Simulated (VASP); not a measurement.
# ScGePd (P-62m) in VASP: further runs, part 2 of 2

VASP 6.6.1.

### Step 3. Single point, PBEsol

This run uses another cell than the first one, of 16.70 Å³/atom.

The input, INCAR:

```
SYSTEM = ScGePd
PREC = Accurate
ENCUT = 520
EDIFF = 1E-6
ISMEAR = 0
SIGMA = 0.1
LREAL = .False.
LASPH = .True.
NELM = 80
ALGO = Fast
ISIF = 2
LWAVE = .False.
LCHARG = .False.
GGA = PS
NBANDS = 62
```

The input, KPOINTS:

```
regular mesh
0
Gamma
  6 6 10
  0 0 0
```

The input, POSCAR:

```
ScGePd
1.0
    6.6519535696      0.0000000000      0.0000000000
   -3.3259767848      5.7607607761      0.0000000000
    0.0000000000      0.0000000000      3.9210434584
Sc Ge Pd
3 3 3
Direct
    0.0000000000      0.5766943254      0.0000000000
    0.4233056746      0.4233056746      0.0000000000
    0.5766943254      0.0000000000      0.0000000000
    0.3333333333      0.6666666667      0.5000000000
    0.6666666667      0.3333333333      0.5000000000
    0.0000000000      0.0000000000      0.0000000000
    0.0000000000      0.2481327333      0.5000000000
    0.7518672667      0.7518672667      0.5000000000
    0.2481327333      0.0000000000      0.5000000000
```

Potentials or basis: VASP PAW PBE potentials, release 64 (Sc_sv, Ge_d, Pd).

Run with:

```
$ cat potpaw_PBE.64/Sc_sv/POTCAR potpaw_PBE.64/Ge_d/POTCAR potpaw_PBE.64/Pd/POTCAR > POTCAR
$ mpirun -np 1 vasp_std > vasp.out
```

OUTCAR:

```text
SYSTEM = ScGePd
   PREC = Accurate
   ENCUT = 520
   EDIFF = 1E-6
   ISMEAR = 0
   LREAL = .False.
   LASPH = .True.
   NELM = 80
   ISIF = 2
   GGA = PS

 ion  position               nearest neighbor table
   1  0.000  0.577  0.000-   4 2.79   4 2.79   5 2.79   5 2.79   6 2.82   7 2.94   7 2.94   8 3.14
                             8 3.14   9 3.14   9 3.14
   2  0.423  0.423  0.000-   5 2.79   5 2.79   4 2.79   4 2.79   6 2.82   8 2.94   8 2.94   7 3.14
                             7 3.14   9 3.14   9 3.14
   3  0.577  0.000  0.000-   5 2.79   5 2.79   4 2.79   4 2.79   6 2.82   9 2.94   9 2.94   7 3.14
                             7 3.14   8 3.14   8 3.14
   4  0.333  0.667  0.500-   9 2.55   7 2.55   8 2.55   1 2.79   1 2.79   3 2.79   3 2.79   2 2.79
                             2 2.79
   5  0.667  0.333  0.500-   7 2.55   9 2.55   8 2.55   3 2.79   3 2.79   1 2.79   1 2.79   2 2.79
                             2 2.79
   6  0.000  0.000  0.000-   9 2.56   9 2.56   7 2.56   7 2.56   8 2.56   8 2.56   3 2.82   2 2.82
                             1 2.82
   7  0.000  0.248  0.500-   5 2.55   4 2.55   6 2.56   6 2.56   9 2.86   8 2.86   1 2.94   1 2.94
                             2 3.14   2 3.14   3 3.14   3 3.14
   8  0.752  0.752  0.500-   4 2.55   5 2.55   6 2.56   6 2.56   9 2.86   7 2.86   2 2.94   2 2.94
                             1 3.14   1 3.14   3 3.14   3 3.14
   9  0.248  0.000  0.500-   4 2.55   5 2.55   6 2.56   6 2.56   8 2.86   7 2.86   3 2.94   3 2.94
                             1 3.14   2 3.14   1 3.14   2 3.14

  LATTYP: Found a hexagonal cell.
 ALAT       =     6.6519535696
 C/A-ratio  =     0.5894574304

  Lattice vectors:

 A1 = (   6.6519535696,   0.0000000000,   0.0000000000)
 A2 = (  -3.3259767848,   5.7607607761,   0.0000000000)
 A3 = (   0.0000000000,   0.0000000000,   3.9210434584)

Analysis of symmetry for initial positions (statically):
=====================================================================
 Subroutine PRICEL returns:
 Original cell was already a primitive cell.

 Routine SETGRP: Setting up the symmetry group for a
 hexagonal supercell.

 Subroutine GETGRP returns: Found 12 space group operations
 (whereof 12 operations were pure point group operations)
 out of a pool of 24 trial point group operations.

The static configuration has the point symmetry D_3h.

Analysis of symmetry for dynamics (positions and initial velocities):
=====================================================================
 Subroutine PRICEL returns:
 Original cell was already a primitive cell.

 Routine SETGRP: Setting up the symmetry group for a
 hexagonal supercell.

 Subroutine GETGRP returns: Found 12 space group operations
 (whereof 12 operations were pure point group operations)
 out of a pool of 24 trial point group operations.

The dynamic configuration has the point symmetry D_3h.

 Subroutine INISYM returns: Found 12 space group operations
 (whereof 12 operations are pure point group operations),
 and found     1 'primitive' translations

----------------------------------------------------------------------------------------

                                     Primitive cell

  volume of cell :     150.2556

  direct lattice vectors                    reciprocal lattice vectors
     6.651953570  0.000000000  0.000000000     0.150331777  0.086794092  0.000000000
    -3.325976785  5.760760776  0.000000000     0.000000000  0.173588184  0.000000000
[... 61 lines left out ...]
  0.333333  0.166667  0.000000     12.000000
[... 16 lines left out ...]
  0.166667 -0.000000  0.300000     12.000000
  0.333333  0.000000  0.300000     12.000000
 [... further k-points ...]
   k-points           NKPTS =     42   k-points in BZ     NKDIM =     42   number of bands    NBANDS=     62
   number of dos      NEDOS =    301   number of ions     NIONS =      9
   total plane-waves  NPLWV =  75000
   dimension x,y,z NGX =    50 NGY =   50 NGZ =   30
   dimension x,y,z NGXF=   100 NGYF=  100 NGZF=   60
   ions per type =               3   3   3
   NGX,Y,Z   is equivalent  to a cutoff of  12.50, 12.50, 12.72 a.u.
   NGXF,Y,Z  is equivalent  to a cutoff of  24.99, 24.99, 25.44 a.u.
 SYSTEM =  ScGePd
   PREC   = accura    normal or accurate (medium, high low for compatibility)
   ISTART =      0    job   : 0-new  1-cont  2-samecut
   ICHARG =      2    charge: 1-file 2-atom 10-const
   ISPIN  =      1    spin polarized calculation?
   LNONCOLLINEAR =      F non collinear calculations
   LSORBIT =      F    spin-orbit coupling
   LASPH  =      T    aspherical Exc in radial PAW
   ENCUT  =  520.0 eV  38.22 Ry    6.18 a.u.  12.37 12.37  7.29*2*pi/ulx,y,z
   NELM   =     80;   NELMIN=  2; NELMDL= -5     # of ELM steps
   EDIFF  = 0.1E-05   stopping-criterion for ELM
   LREAL  =      F    real-space projection
[... 7 lines left out ...]
   TEBEG  =    0.0;   TEEND  =   0.0 temperature during run
   PSTRESS=    0.0 pullay stress
   NELECT =     105.0000    total number of electrons
   NUPDOWN=      -1.0000    fix difference up-down
   EMIN   =  10.00;   EMAX   =-10.00  energy-range for DOS
   EFERMI =   0.00;   METHOD = LEGACY
   ISMEAR =     0;   SIGMA  =   0.10  broadening in eV -4-tet -1-fermi 0-gaus
   EFERMI_NEDOS =   21; number of points for ismear=-14 and -15
   IALGO  =     68    algorithm
   IMIX   =      4    mixing-type and parameters
     AMIX     =   0.40;   BMIX     =  1.00
     AMIX_MAG =   1.60;   BMIX_MAG =  1.00
  volume/ion in A,a.u.               =      16.70       112.66
  Fermi-wavevector in a.u.,A,eV,Ry     =   1.452762  2.745321 28.715318  2.110516
  Thomas-Fermi vector in A             =   2.570106
   LORBIT       =      0    0 simple, 1 ext, 2 COOP (PROOUT), +10 PAW based schemes
   GGA     = PS    functional components
   LHFCALC =     F    Hartree Fock is set to
   AEXX    =    0.0000 exact exchange contribution
   IVDW    =     0    specifies the selected vdW correction
   LEPSILON=     F    determine dielectric tensor
   LRPA    =     F    only Hartree local field effects (RPA)
 non-spin polarized calculation
 RMM-DIIS sequential band-by-band and
 Gauss-broadening in eV      SIGMA  =   0.10
  energy-cutoff  :      520.00
  volume of cell :      150.26
 maximum number of plane-waves:      4076
 NGX is ok and might be reduce to    50
   NGX = 25   NGY = 25   NGZ = 15

 number of electron     105.0000026 magnetization

 Free energy of the ion-electron system (eV)
  ---------------------------------------------------
  ext. energy  EPLUGINS =         0.00000000
  ---------------------------------------------------
  free energy    TOTEN  =       -61.43655436 eV

  energy without entropy =      -61.41422565  energy(sigma->0) =      -61.42539001

 E-fermi :   7.5953     XC(G=0): -12.0865

 val. band max:        7.5459089465   @ k =   0.1667  -0.0000   0.0000
 cond. band min:       7.5997731086   @ k =   0.1667   0.1667   0.1000
 fundamental gap:      0.0538641621
 Fermi energy:         7.5953287385

 k-point     1 :       0.0000    0.0000    0.0000
  band No.  band energies     occupation
      1     -41.6565      2.00000
      2     -41.6397      2.00000
      3     -41.6397      2.00000
      4     -20.4529      2.00000
      5     -20.4491      2.00000
      6     -20.4491      2.00000
[... 1549 lines left out ...]
     61      10.1928      0.00000
     62      10.9362      0.00000

 [... further k-points ...]

------------------------ aborting loop because EDIFF is reached ----------------------------------------

  FORCE on cell =-STRESS in cart. coord.  units (eV):
  Direction    XX          YY          ZZ          XY          YZ          ZX
  --------------------------------------------------------------------------------------
  -------------------------------------------------------------------------------------
  Total        0.1331797      0.1331797      0.1794731      0.0000000      0.0000000     -0.0000000
  in kB        1.4200968      1.4200968      1.9137242      0.0000000      0.0000000     -0.0000000
  external PRESSURE =       1.5846393 kB  Pullay stress =       0.0000000 kB

 VOLUME and BASIS-vectors are now :
 -----------------------------------------------------------------------------
  energy-cutoff  :      520.00
  volume of cell :      150.26
      direct lattice vectors                 reciprocal lattice vectors
     6.651953570  0.000000000  0.000000000     0.150331777  0.086794092  0.000000000
    -3.325976785  5.760760776  0.000000000     0.000000000  0.173588184  0.000000000
     0.000000000  0.000000000  3.921043458     0.000000000  0.000000000  0.255034154

 POSITION                                       TOTAL-FORCE (eV/Angst)
 -----------------------------------------------------------------------------------
     -1.91807      3.32220      0.00000        -0.000861      0.001492     -0.000000
      1.40790      2.43856      0.00000        -0.000861     -0.001492      0.000000
      3.83614      0.00000      0.00000         0.001723      0.000000      0.000000
     -0.00000      3.84051      1.96052        -0.000000     -0.000000      0.000000
      3.32598      1.92025      1.96052        -0.000000      0.000000      0.000000
      0.00000      0.00000      0.00000        -0.000000      0.000000      0.000000
     -0.82528      1.42943      1.96052         0.003129     -0.005420     -0.000000
      2.50069      4.33133      1.96052         0.003129      0.005420      0.000000
      1.65057      0.00000      1.96052        -0.006259      0.000000      0.000000
 -----------------------------------------------------------------------------------
    total drift:                                0.000004      0.000007     -0.000001

  FREE ENERGIE OF THE ION-ELECTRON SYSTEM (eV)
  ---------------------------------------------------
  free  energy   TOTEN  =       -61.4365543620 eV

  energy  without entropy=      -61.4142256506  energy(sigma->0) =      -61.42539001
```

Wall time 6.6 min (1 thread of AMD EPYC 9R45 (Zen 5), shared host); peak memory 0.45 GiB.

What came out:

```
Free energy            : -61.4366 eV
Pressure               : 0.2 GPa
Largest force          : 0.006 eV/Å
Band gap on the k mesh : zero (an odd number of electrons rules out a gap without spin polarisation)
```

Forces on the atoms (eV/Å):
```
Sc  -0.001  0.001  0.000
Sc  -0.001 -0.001  0.000
Sc   0.002  0.000  0.000
Ge   0.000  0.000  0.000
Ge   0.000  0.000  0.000
Ge   0.000  0.000  0.000
Pd   0.003 -0.005  0.000
Pd   0.003  0.005  0.000
Pd  -0.006  0.000  0.000
```

Levels at points of the mesh, in eV from the Fermi level:
```csv
k point,band 48,band 49,band 50,band 51,band 52,band 53,band 54,band 55,band 56,band 57
"(0.00, 0.00, 0.00)",-1.97,-1.35,-0.42,-0.36,0.05,0.63,0.63,1.25,1.25,1.40
"(0.50, 0.00, 0.00)",-0.94,-0.82,-0.66,-0.15,0.20,0.38,0.42,0.56,0.59,1.24
"(0.00, 0.00, 0.50)",-1.75,-1.54,-1.54,-1.33,-1.20,-0.96,-0.96,1.65,1.66,1.68
"(0.50, 0.00, 0.50)",-2.37,-2.37,-1.48,-1.18,-1.11,-1.08,0.03,1.44,1.78,1.95
```

Caveat: the PAW data sets were made with another functional, which shifts forces and pressure a little.

### Step 4. Single point, PBEsol (17.20 Å³/atom)

This run uses another cell than the first one, of 17.20 Å³/atom.

The input, INCAR:

```
  PREC = Accurate
  ENCUT = 520
  EDIFF = 1E-6
  ISMEAR = 0
  SIGMA = 0.1
  LREAL = F
  LASPH = T
  NELM = 60
  ALGO = Fast
  ISIF = 2
  LWAVE = F
  LCHARG = T
  GGA = PS
  LELF = T
  LVHAR = T
  NBANDS = 62
```

The input, KPOINTS:

```
Automatic mesh
0
Gamma
  6 6 10
```

POSCAR, as its differences from that of step 3:

```diff
@@ -2,5 +2,5 @@
 1.0
-    6.6519535696      0.0000000000      0.0000000000
-   -3.3259767848      5.7607607761      0.0000000000
-    0.0000000000      0.0000000000      3.9210434584
+    6.7178187796      0.0000000000      0.0000000000
+   -3.3589093898      5.8178017211      0.0000000000
+    0.0000000000      0.0000000000      3.9598681958
 Sc Ge Pd
```

Potentials or basis: VASP PAW PBE potentials, release 64 (Sc_sv, Ge_d, Pd).

Run with:

```
$ cat potpaw_PBE.64/Sc_sv/POTCAR potpaw_PBE.64/Ge_d/POTCAR potpaw_PBE.64/Pd/POTCAR > POTCAR
$ mpirun -np 1 vasp_std > vasp.out
```

OUTCAR:

```text
PREC = Accurate
   ENCUT = 520
   EDIFF = 1E-6
   ISMEAR = 0
   LREAL = F
   LASPH = T
   NELM = 60
   ISIF = 2
   GGA = PS

 ion  position               nearest neighbor table
   1  0.000  0.577  0.000-   4 2.82   4 2.82   5 2.82   5 2.82   6 2.84   7 2.97   7 2.97   9 3.17
                             9 3.17   8 3.17   8 3.17
   2  0.423  0.423  0.000-   4 2.82   4 2.82   5 2.82   5 2.82   6 2.84   8 2.97   8 2.97   9 3.17
                             9 3.17   7 3.17   7 3.17
   3  0.577  0.000  0.000-   5 2.82   5 2.82   4 2.82   4 2.82   6 2.84   9 2.97   9 2.97   7 3.17
                             7 3.17   8 3.17   8 3.17
   4  0.333  0.667  0.500-   9 2.57   7 2.57   8 2.57   1 2.82   1 2.82   3 2.82   3 2.82   2 2.82
                             2 2.82
   5  0.667  0.333  0.500-   7 2.57   9 2.57   8 2.57   3 2.82   3 2.82   1 2.82   1 2.82   2 2.82
                             2 2.82
   6  0.000  0.000  0.000-   7 2.59   8 2.59   7 2.59   8 2.59   9 2.59   9 2.59   1 2.84   2 2.84
                             3 2.84
   7  0.000  0.248  0.500-   5 2.57   4 2.57   6 2.59   6 2.59   8 2.89   9 2.89   1 2.97   1 2.97
                             3 3.17   3 3.17   2 3.17   2 3.17
   8  0.752  0.752  0.500-   5 2.57   4 2.57   6 2.59   6 2.59   7 2.89   9 2.89   2 2.97   2 2.97
[... 1769 lines left out ...]
     62      10.2552      0.00000

 [... further k-points ...]

------------------------ aborting loop because EDIFF is reached ----------------------------------------

  FORCE on cell =-STRESS in cart. coord.  units (eV):
  Direction    XX          YY          ZZ          XY          YZ          ZX
  --------------------------------------------------------------------------------------
  -------------------------------------------------------------------------------------
  Total       -3.5052545     -3.5052545     -3.4627179      0.0000000     -0.0000000      0.0000000
  in kB      -36.2879310    -36.2879310    -35.8475740      0.0000000     -0.0000000      0.0000000
  external PRESSURE =     -36.1411453 kB  Pullay stress =       0.0000000 kB

 VOLUME and BASIS-vectors are now :
 -----------------------------------------------------------------------------
  energy-cutoff  :      520.00
  volume of cell :      154.76
      direct lattice vectors                 reciprocal lattice vectors
     6.717818780  0.000000000  0.000000000     0.148857841  0.085943115  0.000000000
    -3.358909390  5.817801721  0.000000000     0.000000000  0.171886229  0.000000000
     0.000000000  0.000000000  3.959868196     0.000000000  0.000000000  0.252533658

 POSITION                                       TOTAL-FORCE (eV/Angst)
 -----------------------------------------------------------------------------------
     -1.93706      3.35509      0.00000        -0.000511      0.000886      0.000000
      1.42185      2.46271      0.00000        -0.000511     -0.000886      0.000000
      3.87413      0.00000      0.00000         0.001023     -0.000000      0.000000
     -0.00000      3.87853      1.97993        -0.000000     -0.000000      0.000000
      3.35891      1.93927      1.97993         0.000000     -0.000000      0.000000
      0.00000      0.00000      0.00000        -0.000000     -0.000000      0.000000
     -0.83346      1.44359      1.97993         0.007613     -0.013186      0.000000
      2.52545      4.37421      1.97993         0.007613      0.013186      0.000000
      1.66691      0.00000      1.97993        -0.015226     -0.000000      0.000000
 -----------------------------------------------------------------------------------
    total drift:                                0.000001      0.000002     -0.000002

  FREE ENERGIE OF THE ION-ELECTRON SYSTEM (eV)
  ---------------------------------------------------
  free  energy   TOTEN  =       -61.3889048897 eV

  energy  without entropy=      -61.3657001225  energy(sigma->0) =      -61.37730251
```

Wall time 7 min (1 thread of AMD EPYC 9R45 (Zen 5), shared host); peak memory 0.46 GiB.

What came out:

```
Free energy            : -61.3889 eV
Pressure               : -3.6 GPa
Largest force          : 0.015 eV/Å
Band gap on the k mesh : zero (an odd number of electrons rules out a gap without spin polarisation)
```

Forces on the atoms (eV/Å):
```
Sc  -0.001  0.001  0.000
Sc  -0.001 -0.001  0.000
Sc   0.001  0.000  0.000
Ge   0.000  0.000  0.000
Ge   0.000  0.000  0.000
Ge   0.000  0.000  0.000
Pd   0.008 -0.013  0.000
Pd   0.008  0.013  0.000
Pd  -0.015  0.000  0.000
```

Caveat: the cell stands under tension; the PAW data sets were made with another functional, which shifts forces and pressure a little.

### Step 5. Overview

```csv
cell,gap on the mesh (eV),pressure (GPa),largest force (eV/Å)
"a = 6.586, b = 6.586, c = 3.880 Å, angles 90.0, 90.0, 120.0°, 9 atoms, atomic positions A",none,4.6,0.01
"a = 6.652, b = 6.652, c = 3.921 Å, angles 90.0, 90.0, 120.0°, 9 atoms, atomic positions B",none,0.2,0.01
"a = 6.718, b = 6.718, c = 3.960 Å, angles 90.0, 90.0, 120.0°, 9 atoms, atomic positions B",none,-3.6,0.02
```

Alike in all rows: task single point; level PBEsol; potentials or basis VASP PAW PBE potentials, release 64 (Sc_sv, Ge_d, Pd); no spin polarisation; k mesh 6 × 6 × 10; cutoff (eV) 520; smearing gaussian 0.1 eV.

Caveats: the PAW data sets were made with another functional, which shifts forces and pressure a little; the cell stands under pressure (at least some runs); the cell stands under tension (at least some runs).

Absolute energies hang on the potentials; compare differences alone.

The gap in the log of VASP goes by the Fermi energy; the results here count the filled bands.